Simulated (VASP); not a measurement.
# BeNi (Pm-3m) in VASP: a series of runs

BeNi is run at these levels: PBEsol; tasks: single point.

Everything below comes from runs of VASP 6.6.1. Logs are shortened: lines on timing, memory, paths and dates and some standing lists are left out, and cuts for length are marked.

## Step 1: The cell of the first run

It takes space group Pm-3m (No. 221, cubic). Conventional cell: a = 2.575 Å, b = 2.575 Å, c = 2.575 Å, α = 90.00°, β = 90.00°, γ = 90.00°. Be (site symmetry m-3m) has 8 Ni at 2.23 Å and 6 Be at 2.57 Å within 2.9 Å. Ni (site symmetry m-3m) has 8 Be at 2.23 Å and 6 Ni at 2.57 Å within 2.9 Å.

## Step 2: Single point, PBEsol

File INCAR:

```
PREC = Accurate
ENCUT = 520
EDIFF = 1E-6
ISMEAR = -1
SIGMA = 0.08
LREAL = F
LASPH = T
NELM = 100
ALGO = Normal
ISIF = 2
LWAVE = F
LCHARG = F
GGA = PS
NBANDS = 13
```

File KPOINTS:

```
Automatic mesh
0
Gamma
  18 18 18
```

File POSCAR:

```
BeNi
1.0
    2.5749247457      0.0000000000      0.0000000000
    0.0000000000      2.5749247457      0.0000000000
    0.0000000000      0.0000000000      2.5749247457
Be Ni
1 1
Direct
    0.0000000000      0.0000000000      0.0000000000
    0.5000000000      0.5000000000      0.5000000000
```

Potentials or basis: VASP PAW PBE potentials, release 64 (Be, Ni).

Launch:

```console
cat potpaw_PBE.64/Be/POTCAR potpaw_PBE.64/Ni/POTCAR > POTCAR
mpirun -np 1 vasp_std > vasp.out
```

OUTCAR:

```text
PREC = Accurate
   ENCUT = 520
   EDIFF = 1E-6
   ISMEAR = -1
   LREAL = F
   LASPH = T
   NELM = 100
   ISIF = 2
   GGA = PS

 ion  position               nearest neighbor table
   1  0.000  0.000  0.000-   2 2.23   2 2.23   2 2.23   2 2.23   2 2.23   2 2.23   2 2.23   2 2.23

   2  0.500  0.500  0.500-   1 2.23   1 2.23   1 2.23   1 2.23   1 2.23   1 2.23   1 2.23   1 2.23

  LATTYP: Found a simple cubic cell.
 ALAT       =     2.5749247457

  Lattice vectors:

 A1 = (   2.5749247457,   0.0000000000,   0.0000000000)
 A2 = (   0.0000000000,   2.5749247457,   0.0000000000)
 A3 = (   0.0000000000,   0.0000000000,   2.5749247457)

Analysis of symmetry for initial positions (statically):
=====================================================================
 Subroutine PRICEL returns:
 Original cell was already a primitive cell.

 Routine SETGRP: Setting up the symmetry group for a
 simple cubic supercell.

 Subroutine GETGRP returns: Found 48 space group operations
 (whereof 48 operations were pure point group operations)
 out of a pool of 48 trial point group operations.

The static configuration has the point symmetry O_h .

Analysis of symmetry for dynamics (positions and initial velocities):
=====================================================================
 Subroutine PRICEL returns:
 Original cell was already a primitive cell.

 Routine SETGRP: Setting up the symmetry group for a
 simple cubic supercell.

 Subroutine GETGRP returns: Found 48 space group operations
 (whereof 48 operations were pure point group operations)
 out of a pool of 48 trial point group operations.

The dynamic configuration has the point symmetry O_h .

 Subroutine INISYM returns: Found 48 space group operations
 (whereof 48 operations are pure point group operations),
 and found     1 'primitive' translations

----------------------------------------------------------------------------------------

                                     Primitive cell

  volume of cell :      17.0724

  direct lattice vectors                    reciprocal lattice vectors
     2.574924746  0.000000000  0.000000000     0.388360864  0.000000000  0.000000000
     0.000000000  2.574924746  0.000000000     0.000000000  0.388360864  0.000000000
     0.000000000  0.000000000  2.574924746     0.000000000  0.000000000  0.388360864

  length of vectors
     2.574924746  2.574924746  2.574924746     0.388360864  0.388360864  0.388360864

  position of ions in fractional coordinates (direct lattice)
     0.000000000  0.000000000  0.000000000
     0.500000000  0.500000000  0.500000000

  ion indices of the primitive-cell ions
   primitive index   ion index
                 1           1
                 2           2

----------------------------------------------------------------------------------------

 KPOINTS: Automatic mesh

Automatic generation of k-mesh.
 Grid dimensions read from file:
 generate k-points for:   18   18   18

 Generating k-lattice:

  Cartesian coordinates                     Fractional coordinates (reciprocal lattice)
     0.021575604  0.000000000  0.000000000     0.055555556  0.000000000  0.000000000
     0.000000000  0.021575604  0.000000000     0.000000000  0.055555556  0.000000000
     0.000000000  0.000000000  0.021575604     0.000000000  0.000000000  0.055555556

  Length of vectors
     0.021575604  0.021575604  0.021575604

  Shift w.r.t. Gamma in fractional coordinates (k-lattice)
     0.000000000  0.000000000  0.000000000

 Subroutine IBZKPT returns following result:
 ===========================================

 Found    220 irreducible k-points:

 Following reciprocal coordinates:
            Coordinates               Weight
  0.000000  0.000000  0.000000      1.000000
  0.055556  0.000000  0.000000      6.000000
  0.111111  0.000000  0.000000      6.000000
  0.166667  0.000000  0.000000      6.000000
  0.222222  0.000000  0.000000      6.000000
  0.277778  0.000000  0.000000      6.000000
[... 16 lines left out ...]
  0.277778  0.111111  0.000000     24.000000
  0.333333  0.111111  0.000000     24.000000
 [... further k-points ...]
   k-points           NKPTS =    220   k-points in BZ     NKDIM =    220   number of bands    NBANDS=     13
   number of dos      NEDOS =    301   number of ions     NIONS =      2
   total plane-waves  NPLWV =   8000
   dimension x,y,z NGX =    20 NGY =   20 NGZ =   20
   dimension x,y,z NGXF=    40 NGYF=   40 NGZF=   40
   ions per type =               1   1
   NGX,Y,Z   is equivalent  to a cutoff of  12.91, 12.91, 12.91 a.u.
   NGXF,Y,Z  is equivalent  to a cutoff of  25.83, 25.83, 25.83 a.u.
 SYSTEM =  unknown system
   PREC   = accura    normal or accurate (medium, high low for compatibility)
   ISTART =      0    job   : 0-new  1-cont  2-samecut
   ICHARG =      2    charge: 1-file 2-atom 10-const
   ISPIN  =      1    spin polarized calculation?
   LNONCOLLINEAR =      F non collinear calculations
   LSORBIT =      F    spin-orbit coupling
   LASPH  =      T    aspherical Exc in radial PAW
   ENCUT  =  520.0 eV  38.22 Ry    6.18 a.u.   4.79  4.79  4.79*2*pi/ulx,y,z
   NELM   =    100;   NELMIN=  2; NELMDL= -5     # of ELM steps
   EDIFF  = 0.1E-05   stopping-criterion for ELM
   LREAL  =      F    real-space projection
[... 7 lines left out ...]
   TEBEG  =    0.0;   TEEND  =   0.0 temperature during run
   PSTRESS=    0.0 pullay stress
   NELECT =      12.0000    total number of electrons
   NUPDOWN=      -1.0000    fix difference up-down
   EMIN   =  10.00;   EMAX   =-10.00  energy-range for DOS
   EFERMI =   0.00;   METHOD = LEGACY
   ISMEAR =    -1;   SIGMA  =   0.08  broadening in eV -4-tet -1-fermi 0-gaus
   EFERMI_NEDOS =   21; number of points for ismear=-14 and -15
   IALGO  =     38    algorithm
   IMIX   =      4    mixing-type and parameters
     AMIX     =   0.40;   BMIX     =  1.00
     AMIX_MAG =   1.60;   BMIX_MAG =  1.00
  volume/ion in A,a.u.               =       8.54        57.60
  Fermi-wavevector in a.u.,A,eV,Ry     =   1.455584  2.750656 28.827014  2.118726
  Thomas-Fermi vector in A             =   2.572602
   LORBIT       =      0    0 simple, 1 ext, 2 COOP (PROOUT), +10 PAW based schemes
   GGA     = PS    functional components
   LHFCALC =     F    Hartree Fock is set to
   AEXX    =    0.0000 exact exchange contribution
   IVDW    =     0    specifies the selected vdW correction
   LEPSILON=     F    determine dielectric tensor
   LRPA    =     F    only Hartree local field effects (RPA)
 non-spin polarized calculation
  energy-cutoff  :      520.00
  volume of cell :       17.07
 maximum number of plane-waves:       480
 NGX is ok and might be reduce to    20
   NGX =  9   NGY =  9   NGZ =  9

 number of electron      12.0000018 magnetization

 Free energy of the ion-electron system (eV)
  ---------------------------------------------------
  ext. energy  EPLUGINS =         0.00000000
  ---------------------------------------------------
  free energy    TOTEN  =       -11.12469085 eV

  energy without entropy =      -11.10584435  energy(sigma->0) =      -11.11526760

 E-fermi :   9.3378     XC(G=0): -12.7056

 val. band max:        9.3344012451   @ k =   0.5000   0.1111   0.0000
 cond. band min:       9.3381476146   @ k =   0.5000   0.1111   0.0556
 fundamental gap:      0.0037463695
 Fermi energy:         9.3378396400

 k-point     1 :       0.0000    0.0000    0.0000
  band No.  band energies     occupation
      1      -1.2246      2.00000
      2       5.6086      2.00000
      3       5.6086      2.00000
      4       7.9841      2.00000
      5       7.9841      2.00000
      6       7.9841      2.00000
      7      16.3939      0.00000
      8      16.3939      0.00000
      9      16.3939      0.00000
     10      23.8031      0.00000
     11      23.8031      0.00000
     12      30.5563      0.00000
     13      38.0517      0.00000

 k-point     2 :       0.0556    0.0000    0.0000
  band No.  band energies     occupation
      1      -1.1611      2.00000
      2       5.6160      2.00000
      3       5.6213      2.00000
      4       7.9453      2.00000
      5       7.9453      2.00000
      6       7.9868      2.00000
      7      15.9860      0.00000
      8      16.4958      0.00000
      9      16.4958      0.00000
     10      23.8169      0.00000
     11      24.2523      0.00000
     12      30.5594      0.00000
     13      37.4507      0.00000

 k-point     3 :       0.1111    0.0000    0.0000
  band No.  band energies     occupation
      1      -0.9718      2.00000
      2       5.6338      2.00000
      3       5.6581      2.00000
      4       7.8365      2.00000
      5       7.8365      2.00000
      6       7.9944      2.00000
      7      14.9982      0.00000
      8      16.7935      0.00000
      9      16.7935      0.00000
     10      23.8581      0.00000
     11      25.3327      0.00000
     12      30.5839      0.00000
     13      35.9269      0.00000
[... 305 lines left out ...]
 k-point    23 :       0.2778    0.1111    0.0000
  band No.  band energies     occupation
      1       0.5328      2.00000
      2       5.6053      2.00000
      3       5.9124      2.00000
      4       7.1736      2.00000
      5       7.3399      2.00000
      6       7.9293      2.00000
      7      11.5790      0.00000
      8      17.2519      0.00000
      9      18.8801      0.00000
     10      25.3479      0.00000
     11      27.1833      0.00000
     12      29.3310      0.00000
     13      30.8054      0.00000

 k-point    24 :       0.3333    0.1111    0.0000
  band No.  band energies     occupation
      1       1.1333      2.00000
      2       5.3858      2.00000
      3       5.9968      2.00000
      4       7.0616      2.00000
      5       7.1863      2.00000
      6       7.9480      2.00000
      7      10.6246      0.00000
      8      17.9722      0.00000
      9      19.6304      0.00000
     10      25.2728      0.00000
     11      26.2639      0.00000
     12      29.3329      0.00000
     13      29.6367      0.00000

 [... further k-points ...]
[... 5 lines left out ...]
  --------------------------------------------------------------------------------------
  -------------------------------------------------------------------------------------
  Total        0.2407908      0.2407908      0.2407908      0.0000000     -0.0000000      0.0000000
  in kB       22.5973108     22.5973108     22.5973108      0.0000000     -0.0000000      0.0000000
  external PRESSURE =      22.5973108 kB  Pullay stress =       0.0000000 kB

 VOLUME and BASIS-vectors are now :
 -----------------------------------------------------------------------------
  energy-cutoff  :      520.00
  volume of cell :       17.07
      direct lattice vectors                 reciprocal lattice vectors
     2.574924746  0.000000000  0.000000000     0.388360864  0.000000000  0.000000000
     0.000000000  2.574924746  0.000000000     0.000000000  0.388360864  0.000000000
     0.000000000  0.000000000  2.574924746     0.000000000  0.000000000  0.388360864

 POSITION                                       TOTAL-FORCE (eV/Angst)
 -----------------------------------------------------------------------------------
      0.00000      0.00000      0.00000         0.000000      0.000000      0.000000
      1.28746      1.28746      1.28746         0.000000      0.000000      0.000000
 -----------------------------------------------------------------------------------
    total drift:                               -0.000000      0.000000      0.000000

  FREE ENERGIE OF THE ION-ELECTRON SYSTEM (eV)
  ---------------------------------------------------
  free  energy   TOTEN  =       -11.1246908545 eV

  energy  without entropy=      -11.1058443543  energy(sigma->0) =      -11.11526760
```

It took 21 s on 1 thread of AMD EPYC 9R45 (Zen 5), shared host; peak memory 0.13 GiB.

Results:

- Free energy: -11.1247 eV
- Pressure: 2.3 GPa
- Band gap on the k mesh: zero (bands 6 and 7 overlap by 6.52 eV)

Caveat: the PAW data sets were made with another functional, which shifts forces and pressure a little. Spin polarisation is off, so any magnetic state and its effect on volume and gap are missing.

## Step 3: Single point, PBEsol

This run uses another cell than the first one, of 8.62 Å³/atom.

File INCAR:

```
PREC = Accurate ; ENCUT = 520
EDIFF = 1E-6 ; ISMEAR = -1
SIGMA = 0.08 ; LREAL = F
LASPH = T ; NELM = 100
ALGO = Normal ; ISIF = 2
LWAVE = F ; LCHARG = T
GGA = PS ; LELF = T
LVHAR = T ; NBANDS = 13
```

File KPOINTS:

```
regular mesh
0
Gamma
  18 18 18
```

File POSCAR:

```
BeNi
1.0
    2.5835161329      0.0000000000      0.0000000000
    0.0000000000      2.5835161329      0.0000000000
    0.0000000000      0.0000000000      2.5835161329
Be Ni
1 1
Direct
    0.0000000000      0.0000000000      0.0000000000
    0.5000000000      0.5000000000      0.5000000000
```

Potentials or basis: VASP PAW PBE potentials, release 64 (Be, Ni).

Launch:

```console
cat potpaw_PBE.64/Be/POTCAR potpaw_PBE.64/Ni/POTCAR > POTCAR
mpirun -np 1 vasp_std > vasp.out
```

It took 22 s on 1 thread of AMD EPYC 9R45 (Zen 5), shared host; peak memory 0.14 GiB.

Results (log left out):

- Free energy: -11.1260 eV
- Pressure: 0.3 GPa
- Band gap on the k mesh: zero (bands 6 and 7 overlap by 6.48 eV)

Levels at points of the mesh, in eV from the Fermi level:
| k point | band 4 | band 5 | band 6 | band 7 | band 8 | band 9 |
| --- | --- | --- | --- | --- | --- | --- |
| (0.00, 0.00, 0.00) | -1.34 | -1.34 | -1.34 | 7.02 | 7.02 | 7.02 |
| (0.50, 0.00, 0.00) | -2.39 | -2.39 | -1.25 | 0.01 | 11.78 | 11.78 |
| (0.50, 0.50, 0.00) | -2.14 | -1.99 | -1.99 | -0.75 | 5.01 | 6.05 |
| (0.50, 0.50, 0.50) | -0.71 | -0.71 | 5.73 | 5.73 | 5.73 | 6.18 |

Caveat: the PAW data sets were made with another functional, which shifts forces and pressure a little. Spin polarisation is off, so any magnetic state and its effect on volume and gap are missing.
